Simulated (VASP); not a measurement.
# Shielding tensors and field gradients of CaCl2 (Hydrophilite)

Wanted: the shieldings and field gradients at the nuclei of CaCl2 (Hydrophilite). The cell has space group Pnnm. The start is a cell from a database of measured crystal structures.

Calculated with VASP 6.6.1; LDA; plane waves and PAW (Ca_sv, Cl), in the first sound run; inputs show where later runs differ.

The database entry behind the starting cell differs from later determinations by our own check (axes up to 0.7 % off later determinations), so it need not match the best structure at ambient conditions.

## 1. Set-up

The structure is orthorhombic, space group Pnnm (No. 58). Conventional cell: a = 6.240 Å, b = 6.430 Å, c = 4.200 Å, α = 90.00°, β = 90.00°, γ = 90.00°. Ca has 6 Cl at 2.70 to 2.77 Å nearest. Nearest to Cl lie 3 Ca at 2.70 to 2.77 Å. Farther neighbours and most contacts between anions are not listed.

Coordinates:

```cif
data_structure
_symmetry_space_group_name_H-M 'Pnnm'
_symmetry_Int_Tables_number 58
_cell_length_a 6.2400
_cell_length_b 6.4300
_cell_length_c 4.2000
_cell_angle_alpha 90.000
_cell_angle_beta 90.000
_cell_angle_gamma 90.000
_cell_volume 168.52
loop_
_atom_site_label
_atom_site_type_symbol
_atom_site_symmetry_multiplicity
_atom_site_Wyckoff_symbol
_atom_site_fract_x
_atom_site_fract_y
_atom_site_fract_z
_atom_site_occupancy
Ca1 Ca 2 a 0.50000 0.50000 0.50000 1
Cl1 Cl 4 g 0.22500 0.82500 0.50000 1
```

## 2. Ground state

The next steps need an insulator, so the gap is checked first.

Contents of INCAR:

```
SYSTEM = CaCl2
PREC = Accurate
ENCUT = 400
EDIFF = 1E-07
NELM = 100
ISMEAR = 0
SIGMA = 0.01
LREAL = .FALSE.
ALGO = Normal
GGA = CA
NBANDS = 30
LORBIT = 11
LWAVE = .FALSE.
LCHARG = .FALSE.
KPAR = 4
```

Contents of POSCAR:

```
CaCl2
1.0
    6.2400000000      0.0000000000      0.0000000000
    0.0000000000      6.4300000000      0.0000000000
    0.0000000000      0.0000000000      4.2000000000
Ca Cl
2 4
Direct
    0.5000000000      0.5000000000      0.5000000000
    0.0000000000      0.0000000000      0.0000000000
    0.2250000000      0.8250000000      0.5000000000
    0.7750000000      0.1750000000      0.5000000000
    0.7250000000      0.6750000000      0.0000000000
    0.2750000000      0.3250000000      0.0000000000
```

Contents of KPOINTS:

```
Automatic mesh
0
Gamma
3 3 5
0 0 0
```

Potentials, in the order of the species: Ca_sv and Cl (PBE family, release 64).

Run with:

```
$ mpirun -np 4 vasp_std
```

Log:

```text
[banner, memory and clock lines left out]
running    4 mpi-ranks, on    1 nodes
 distrk:  each k-point on    1 cores,    4 groups
 distr:  one band on    1 cores,    1 groups

 POSCAR found type information on POSCAR CaCl
 POSCAR found :  2 types and       6 ions
|                                                                             |
|               ----> ADVICE to this user running VASP <----                  |
|                                                                             |
|     You enforced a specific xc type in the INCAR file but a different       |
|     [... a line on the potential file left out ...]
|     I HOPE YOU KNOW WHAT YOU ARE DOING!                                     |
|                                                                             |

 LDA part: xc-table for (Slater(with rela. corr.)+CA(PZ))
 , standard interpolation
 POSCAR, INCAR and KPOINTS ok, starting setup
 FFT: planning ... GRIDC
 FFT: planning ... GRID_SOFT
 FFT: planning ... GRID
 WAVECAR not read
 entering main loop
       N       E                     dE             d eps       ncg     rms          rms(c)
DAV:   1     0.378825303671E+03    0.37883E+03   -0.19757E+04   736   0.119E+03
DAV:   2     0.124401721834E+01   -0.37758E+03   -0.36550E+03   974   0.321E+02
DAV:   3    -0.274176281512E+02   -0.28662E+02   -0.28573E+02  1044   0.855E+01
DAV:   4    -0.285450268548E+02   -0.11274E+01   -0.11259E+01  1200   0.164E+01
DAV:   5    -0.285793997116E+02   -0.34373E-01   -0.34365E-01  1056   0.209E+00    0.626E+00
DAV:   6    -0.281947279453E+02    0.38467E+00   -0.10252E+00   904   0.402E+00    0.379E+00
DAV:   7    -0.281561654778E+02    0.38562E-01   -0.28938E-01  1054   0.240E+00    0.137E+00
DAV:   8    -0.281560961502E+02    0.69328E-04   -0.35487E-02   992   0.105E+00    0.195E-01
DAV:   9    -0.281565319088E+02   -0.43576E-03   -0.32275E-03  1100   0.286E-01    0.974E-02
DAV:  10    -0.281567114866E+02   -0.17958E-03   -0.33681E-04  1072   0.831E-02    0.159E-02
DAV:  11    -0.281567167463E+02   -0.52597E-05   -0.30805E-05   956   0.343E-02    0.774E-03
DAV:  12    -0.281567175461E+02   -0.79982E-06   -0.42045E-06  1232   0.102E-02    0.320E-03
DAV:  13    -0.281567176886E+02   -0.14246E-06   -0.52935E-07   860   0.456E-03    0.110E-03
DAV:  14    -0.281567177356E+02   -0.47065E-07   -0.54419E-08   576   0.128E-03
   1 F= -.28156718E+02 E0= -.28156718E+02  d E =-.178703E-24
```

Run time: 6.2 s. Hardware: 4 MPI ranks of AMD EPYC 9R45, shared host; peak memory 0.67 GiB.

The logs omit lines about the potential files and the build; timing stands in the text.

OUTCAR, selected parts (step 2):

```text
ion  position               nearest neighbor table
   1  0.500  0.500  0.500-   3 2.70   4 2.70   5 2.77   6 2.77   5 2.77   6 2.77
   2  0.000  0.000  0.000-   5 2.70   6 2.70   3 2.77   4 2.77   3 2.77   4 2.77
   3  0.225  0.825  0.500-   1 2.70   2 2.77   2 2.77
   4  0.775  0.175  0.500-   1 2.70   2 2.77   2 2.77
   5  0.725  0.675  0.000-   2 2.70   1 2.77   1 2.77
   6  0.275  0.325  0.000-   2 2.70   1 2.77   1 2.77

  LATTYP: Found a simple orthorhombic cell.
 ALAT       =     4.2000000000
 B/A-ratio  =     1.4857142857
 C/A-ratio  =     1.5309523810

 Subroutine GETGRP returns: Found  8 space group operations
 (whereof  4 operations were pure point group operations)

The static configuration has the point symmetry C_2h.
 The point group associated with its full space group is D_2h.

 Found     12 irreducible k-points:

   k-points           NKPTS =     12   k-points in BZ     NKDIM =     12   number of bands    NBANDS=     30

   dimension x,y,z NGX =    42 NGY =   42 NGZ =   28
   dimension x,y,z NGXF=    84 NGYF=   84 NGZF=   56

   ENCUT  =  400.0 eV  29.40 Ry    5.42 a.u.  10.18 10.49  6.85*2*pi/ulx,y,z

   NELECT =      48.0000    total number of electrons

 k-points in reciprocal lattice and weights: Automatic mesh
   0.00000000  0.00000000  0.00000000       0.022
   0.33333333  0.00000000  0.00000000       0.044
   0.00000000  0.33333333  0.00000000       0.044
   0.33333333  0.33333333  0.00000000       0.089
   0.00000000  0.00000000  0.20000000       0.044
   0.33333333  0.00000000  0.20000000       0.089
   0.00000000  0.33333333  0.20000000       0.089
   0.33333333  0.33333333  0.20000000       0.178
   0.00000000  0.00000000  0.40000000       0.044
   0.33333333  0.00000000  0.40000000       0.089
   0.00000000  0.33333333  0.40000000       0.089
   0.33333333  0.33333333  0.40000000       0.178

 average (electrostatic) potential at core
       1 -47.4671       2 -47.4671       3 -93.8850       4 -93.8850       5 -93.8850
       6 -93.8850

 E-fermi :  -0.6495

 k-point     1 :       0.0000    0.0000    0.0000
  band No.  band energies     occupation
    ...
     20      -1.8472      2.00000
     21      -1.1299      2.00000
     22      -0.8617      2.00000
     23      -0.8495      2.00000
     24      -0.7188      2.00000
     25       4.4008      0.00000
     26       4.4685      0.00000
     27       5.0350      0.00000
     28       5.3283      0.00000
     29       5.4501      0.00000
    ...

 k-point     2 :       0.3333    0.0000    0.0000
  band No.  band energies     occupation
    ...
     20      -1.6299      2.00000
     21      -1.4871      2.00000
     22      -1.2943      2.00000
     23      -0.9297      2.00000
     24      -0.7860      2.00000
     25       4.6975      0.00000
     26       4.8515      0.00000
     27       5.5310      0.00000
     28       5.5394      0.00000
     29       5.6709      0.00000
    ...

 k-point     3 :       0.0000    0.3333    0.0000
  band No.  band energies     occupation
    ...
     20      -1.6732      2.00000
     21      -1.4410      2.00000
     22      -1.3189      2.00000
     23      -0.9682      2.00000
     24      -0.9050      2.00000
     25       4.6763      0.00000
     26       4.8073      0.00000
     27       5.4218      0.00000
     28       5.6168      0.00000
     29       5.6558      0.00000
    ...

  Total       -2.4881137     -2.2279840     -3.5085150     -0.0000000      0.0000000      0.0000000
  in kB      -23.6557079    -21.1825282    -33.3571601     -0.0000000      0.0000000      0.0000000
  external PRESSURE =     -26.0651321 kB  Pullay stress =       0.0000000 kB

  energy-cutoff  :      400.00
  volume of cell :      168.52
      direct lattice vectors                 reciprocal lattice vectors
     6.240000000  0.000000000  0.000000000     0.160256410  0.000000000  0.000000000
     0.000000000  6.430000000  0.000000000     0.000000000  0.155520995  0.000000000
     0.000000000  0.000000000  4.200000000     0.000000000  0.000000000  0.238095238

 POSITION                                       TOTAL-FORCE (eV/Angst)
 -----------------------------------------------------------------------------------
      3.12000      3.21500      2.10000         0.000000      0.000000      0.000000
      0.00000      0.00000      0.00000         0.000000      0.000000      0.000000
      1.40400      5.30475      2.10000        -0.169501      0.128258     -0.000000
      4.83600      1.12525      2.10000         0.169501     -0.128258      0.000000
      4.52400      4.34025      0.00000        -0.169501     -0.128258     -0.000000
      1.71600      2.08975      0.00000         0.169501      0.128258      0.000000
 -----------------------------------------------------------------------------------
    total drift:                               -0.000000      0.000000     -0.000000

  FREE ENERGIE OF THE ION-ELECTRON SYSTEM (eV)
  ---------------------------------------------------
  free  energy   TOTEN  =       -28.1567177356 eV

  energy  without entropy=      -28.1567177356  energy(sigma->0) =      -28.15671774

 total charge
# of ion       s       p       d       tot
------------------------------------------
    1        2.026   5.846   0.218   8.091
    2        2.026   5.846   0.218   8.091
    3        1.574   3.521   0.000   5.095
    4        1.574   3.521   0.000   5.095
    5        1.574   3.521   0.000   5.095
    6        1.574   3.521   0.000   5.095
--------------------------------------------------
tot         10.347  25.777   0.437  36.561

[... 3 further parts left out ...]
```

The gap is read on the k-mesh alone, so it is an upper bound where the band edges lie off the mesh. The PAW data sets were made with PBE, though LDA sets exist; this is a small mismatch.

A gap read on the k-mesh alone can miss the band edges.

This step gave:

```
free energy (TOTEN)            : -28.16 eV
Fermi energy                   : -0.6495 eV
pressure                       : -2.607 GPa
gap on the k-mesh              : 5.120 eV
least direct gap on the k-mesh : 5.120 eV
```

The cell has a gap of 5.12 eV on this mesh and a pressure of -2.6 GPa, which holds the misfit of the given cell and coordinates with this functional, and any error of cutoff, mesh and data sets. Forces of up to 0.21 eV/Å remain in these settings, with PBE data sets under LDA.

[end of part 1 of 3]

[Lines on the potential files, build, host, timing and source positions are cut from VASP's logs without a mark.]

[Logs are printed without paths, hosts, clocks, repeated set-up lines and the standing remarks that a program may print on its own settings, such as how far it seeks lower states.]

[Hosts, paths, dates, database ids (printed as entryN), source tags and the programs' standing remarks are cut or masked in the printed files.]
